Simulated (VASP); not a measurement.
# Al9C in VASP: a series of runs, part 2 of 2

VASP 6.6.1. Earlier steps stand in the parts before.

### Step 4. Single point, PBE, collinear spin

The input, INCAR:

```
PREC = Accurate ; ENCUT = 520
EDIFF = 1E-6 ; ISMEAR = 0
SIGMA = 0.1 ; LREAL = F
LASPH = T ; NELM = 200
ALGO = Normal ; ISIF = 2
LWAVE = F ; LCHARG = T
ISPIN = 2 ; MAGMOM = 0 0 0 0 0 0 0 0 0 2
LORBIT = 11 ; LDIPOL = T
IDIPOL = 3 ; DIPOL = 0.5 0.5 0.407
GGA = PE ; LELF = T
LVHAR = T ; LVACPOTAV = T
NBANDS = 30 ; GGA_COMPAT = F
NELMDL = -8
```

The input, KPOINTS:

```
Automatic mesh
0
Gamma
  9 9 1
```

The input, POSCAR:

```
Al9C
1.0
    2.8535431553      0.0000000000      0.0000000000
   -1.4267715776      2.4712408633      0.0000000000
    0.0000000000      0.0000000000     35.7605581613
Al C
9 1
Direct
    0.3333333333      0.6666666667      0.1118550774
    0.0000000000      0.0000000000      0.1774403133
    0.6666666667      0.3333333333      0.2430255492
    0.0000000000      0.0000000000      0.3086107852
    0.3333333333      0.6666666667      0.3736276285
    0.0000000000      0.0000000000      0.4386134276
    0.6666666667      0.3333333333      0.5047341701
    0.0000000000      0.0000000000      0.5701287275
    0.3333333333      0.6666666667      0.6364709985
    0.3333333333      0.6666666667      0.7072193350
```

Potentials or basis: VASP PAW PBE potentials, release 64 (Al, C).

Command:

```bash
cat potpaw_PBE.64/Al/POTCAR potpaw_PBE.64/C/POTCAR > POTCAR
mpirun -np 1 vasp_std > vasp.out
```

OUTCAR:

```text
PREC = Accurate
   ENCUT = 520
   EDIFF = 1E-6
   ISMEAR = 0
   LREAL = F
   LASPH = T
   NELM = 200
   ISIF = 2
   ISPIN = 2
   LORBIT = 11
   GGA = PE
   NELMDL = -8

 ion  position               nearest neighbor table
   1  0.333  0.667  0.112-   2 2.87   2 2.87   2 2.87
   2  0.000  0.000  0.177-   3 2.87   1 2.87   3 2.87   1 2.87   3 2.87   1 2.87
   3  0.667  0.333  0.243-   2 2.87   2 2.87   2 2.87   4 2.87   4 2.87   4 2.87
   4  0.000  0.000  0.309-   5 2.85   5 2.85   5 2.85   3 2.87   3 2.87   3 2.87
   5  0.333  0.667  0.374-   6 2.85   6 2.85   6 2.85   4 2.85   4 2.85   4 2.85
   6  0.000  0.000  0.439-   5 2.85   5 2.85   5 2.85   7 2.88   7 2.88   7 2.88
   7  0.667  0.333  0.505-   8 2.86   8 2.86   8 2.86   6 2.88   6 2.88   6 2.88
   8  0.000  0.000  0.570-   7 2.86   7 2.86   7 2.86   9 2.89   9 2.89   9 2.89
   9  0.333  0.667  0.636-  10 2.53   8 2.89   8 2.89   8 2.89
  10  0.333  0.667  0.707-   9 2.53

  LATTYP: Found a hexagonal cell.
 ALAT       =     2.8535431553
 C/A-ratio  =    12.5319843490

  Lattice vectors:

 A1 = (   2.8535431553,   0.0000000000,   0.0000000000)
 A2 = (  -1.4267715776,   2.4712408633,   0.0000000000)
 A3 = (   0.0000000000,   0.0000000000,  35.7605581613)

Analysis of symmetry for initial positions (statically):
=====================================================================
 Subroutine PRICEL returns:
 Original cell was already a primitive cell.

 Routine SETGRP: Setting up the symmetry group for a
 hexagonal supercell.

 Subroutine GETGRP returns: Found  6 space group operations
 (whereof  6 operations were pure point group operations)
 out of a pool of 24 trial point group operations.

The static configuration has the point symmetry C_3v.

Analysis of symmetry for dynamics (positions and initial velocities):
=====================================================================
[... 909 lines left out ...]
     26       4.3354      0.00000
     27       4.5643      0.00000
 [bands above 27 left out]

------------------------ aborting loop because EDIFF is reached ----------------------------------------

  FORCE on cell =-STRESS in cart. coord.  units (eV):
  Direction    XX          YY          ZZ          XY          YZ          ZX
  --------------------------------------------------------------------------------------
  -------------------------------------------------------------------------------------
  Total       -3.3932641     -3.3932641     -3.5547867     -0.0000000     -0.0000000     -0.0000000
  in kB      -21.5587925    -21.5587925    -22.5850114     -0.0000000     -0.0000000     -0.0000000
  external PRESSURE =     -21.9008655 kB  Pullay stress =       0.0000000 kB

 VOLUME and BASIS-vectors are now :
 -----------------------------------------------------------------------------
  energy-cutoff  :      520.00
  volume of cell :      252.18
      direct lattice vectors                 reciprocal lattice vectors
     2.853543155  0.000000000  0.000000000     0.350441520  0.202327506  0.000000000
    -1.426771578  2.471240863  0.000000000     0.000000000  0.404655012  0.000000000
     0.000000000  0.000000000 35.760558161     0.000000000  0.000000000  0.027963769

 POSITION                                       TOTAL-FORCE (eV/Angst)
 -----------------------------------------------------------------------------------
     -0.00000      1.64749      4.00000        -0.000000      0.000000     -0.066126
      0.00000      0.00000      6.34536         0.000000      0.000000      0.035289
      1.42677      0.82375      8.69073         0.000000      0.000000      0.007897
      0.00000      0.00000     11.03609         0.000000      0.000000     -0.052310
     -0.00000      1.64749     13.36113         0.000000     -0.000000      0.049234
      0.00000      0.00000     15.68506         0.000000      0.000000      0.116269
      1.42677      0.82375     18.04958        -0.000000      0.000000     -0.149303
      0.00000      0.00000     20.38812         0.000000      0.000000      0.154493
     -0.00000      1.64749     22.76056         0.000000      0.000000      1.391810
     -0.00000      1.64749     25.29056         0.000000      0.000000     -1.487252
 -----------------------------------------------------------------------------------
    total drift:                                0.000000     -0.000000      0.000254

  FREE ENERGIE OF THE ION-ELECTRON SYSTEM (eV)
  ---------------------------------------------------
  free  energy   TOTEN  =       -36.5074813414 eV

  energy  without entropy=      -36.4831659195  energy(sigma->0) =      -36.49532363

 vacuum level on the upper side and lower side of the slab         9.446         6.940

 total charge

# of ion       s       p       d       tot
------------------------------------------
    1        0.452   0.308   0.000   0.759
    2        0.432   0.335   0.000   0.767
    3        0.432   0.338   0.000   0.770
    4        0.432   0.332   0.000   0.764
    5        0.429   0.342   0.000   0.771
    6        0.433   0.332   0.000   0.765
    7        0.431   0.340   0.000   0.771
    8        0.432   0.332   0.000   0.764
    9        0.437   0.309   0.000   0.747
   10        1.051   0.901   0.000   1.952
--------------------------------------------------
tot          4.960   3.869   0.000   8.829

 magnetization (x)

# of ion       s       p       d       tot
------------------------------------------
    1       -0.001   0.000   0.000  -0.001
    2       -0.000  -0.001   0.000  -0.001
    3       -0.001  -0.001   0.000  -0.002
    4       -0.001  -0.000   0.000  -0.001
    5        0.001  -0.001   0.000   0.000
    6        0.000  -0.000   0.000   0.000
    7       -0.001   0.002   0.000   0.000
    8       -0.001  -0.001   0.000  -0.002
    9       -0.006   0.006   0.000  -0.000
   10        0.013   0.187   0.000   0.200
--------------------------------------------------
tot          0.002   0.192   0.000   0.194
```

OSZICAR:

```text
N       E                     dE             d eps       ncg     rms          rms(c)
DAV:   1     0.597613553639E+02    0.59761E+02   -0.10153E+04  1440   0.779E+02
DAV:   2    -0.307683109237E+02   -0.90530E+02   -0.83743E+02  1850   0.128E+02
DAV:   3    -0.364874030009E+02   -0.57191E+01   -0.54503E+01  1960   0.278E+01
[... 40 lines left out ...]
DAV:  44    -0.365074688120E+02   -0.99701E-05   -0.81814E-07  1182   0.214E-03    0.199E-03
DAV:  45    -0.365074734362E+02   -0.46242E-05   -0.89639E-08  1200   0.106E-03    0.197E-03
DAV:  46    -0.365074799714E+02   -0.65352E-05   -0.84867E-07  1158   0.198E-03    0.960E-04
DAV:  47    -0.365074811785E+02   -0.12071E-05   -0.19908E-07  1158   0.114E-03    0.568E-04
DAV:  48    -0.365074813414E+02   -0.16284E-06   -0.14873E-07  1100   0.935E-04
   1 F= -.36507481E+02 E0= -.36495324E+02  d E =-.243154E-01  mag=     0.3730
```

stdout:

```text
POSCAR found type information on POSCAR AlC
 POSCAR found :  2 types and      10 ions
 scaLAPACK will be used
 LDA part: xc-table for (Slater+PW92), standard interpolation
 POSCAR, INCAR and KPOINTS ok, starting setup
 FFT: planning ... GRIDC
 FFT: planning ... GRID_SOFT
 FFT: planning ... GRID
 WAVECAR not read
 entering main loop
 -----------------------------------------------------------------------------
|                                                                             |
|           W    W    AA    RRRRR   N    N  II  N    N   GGGG   !!!           |
|           W    W   A  A   R    R  NN   N  II  NN   N  G    G  !!!           |
|           W    W  A    A  R    R  N N  N  II  N N  N  G       !!!           |
|           W WW W  AAAAAA  RRRRR   N  N N  II  N  N N  G  GGG   !            |
|           WW  WW  A    A  R   R   N   NN  II  N   NN  G    G                |
|           W    W  A    A  R    R  N    N  II  N    N   GGGG   !!!           |
|                                                                             |
|     Did not find any points to average over, which means that no vacuum     |
|     field-free region was found. Please increase the size of  your cell     |
|     in the dimension of the dipole correction to obtain accurate            |
|     workfunction values.                                                    |
|                                                                             |
 -----------------------------------------------------------------------------
```

Run time: 15 min. Hardware: 1 thread of Oxide Virtual Turin-like, shared host; peak memory 0.54 GiB.

Results:

```
Free energy                                           : -36.5075 eV
Largest force                                         : 1.487 eV/Å
Net moment                                            : 0.37 μB per cell
Site moments                                          : Al -0.00, +0.00 (each value once); C +0.20 μB
Valence electrons inside the program's atomic spheres : Al 0.76, 0.77, 0.75 (each value once); C 1.95
```

Forces on the atoms (eV/Å):
```
Al   0.000  0.000 -0.066
Al   0.000  0.000  0.035
Al   0.000  0.000  0.008
Al   0.000  0.000 -0.052
Al   0.000  0.000  0.049
Al   0.000  0.000  0.116
Al   0.000  0.000 -0.149
Al   0.000  0.000  0.154
Al   0.000  0.000  1.392
C    0.000  0.000 -1.487
```

### Step 5. Summary

```csv
cell,gap on the mesh (eV),moment (μB),largest force (eV/Å)
"as given, atomic positions A",none,0.56,0.73
"as given, atomic positions B",none,0.14,4.67
"as given, atomic positions C",none,0.37,1.49
```

Alike in all rows: task single point; level PBE; potentials or basis VASP PAW PBE potentials, release 64 (Al, C); spin collinear; k mesh 9 × 9 × 1; cutoff (eV) 520; smearing gaussian 0.1 eV.

Caveats: a moment this small can come from the mesh or the smearing (at least some runs).

Absolute energies hang on the potentials; compare differences alone.
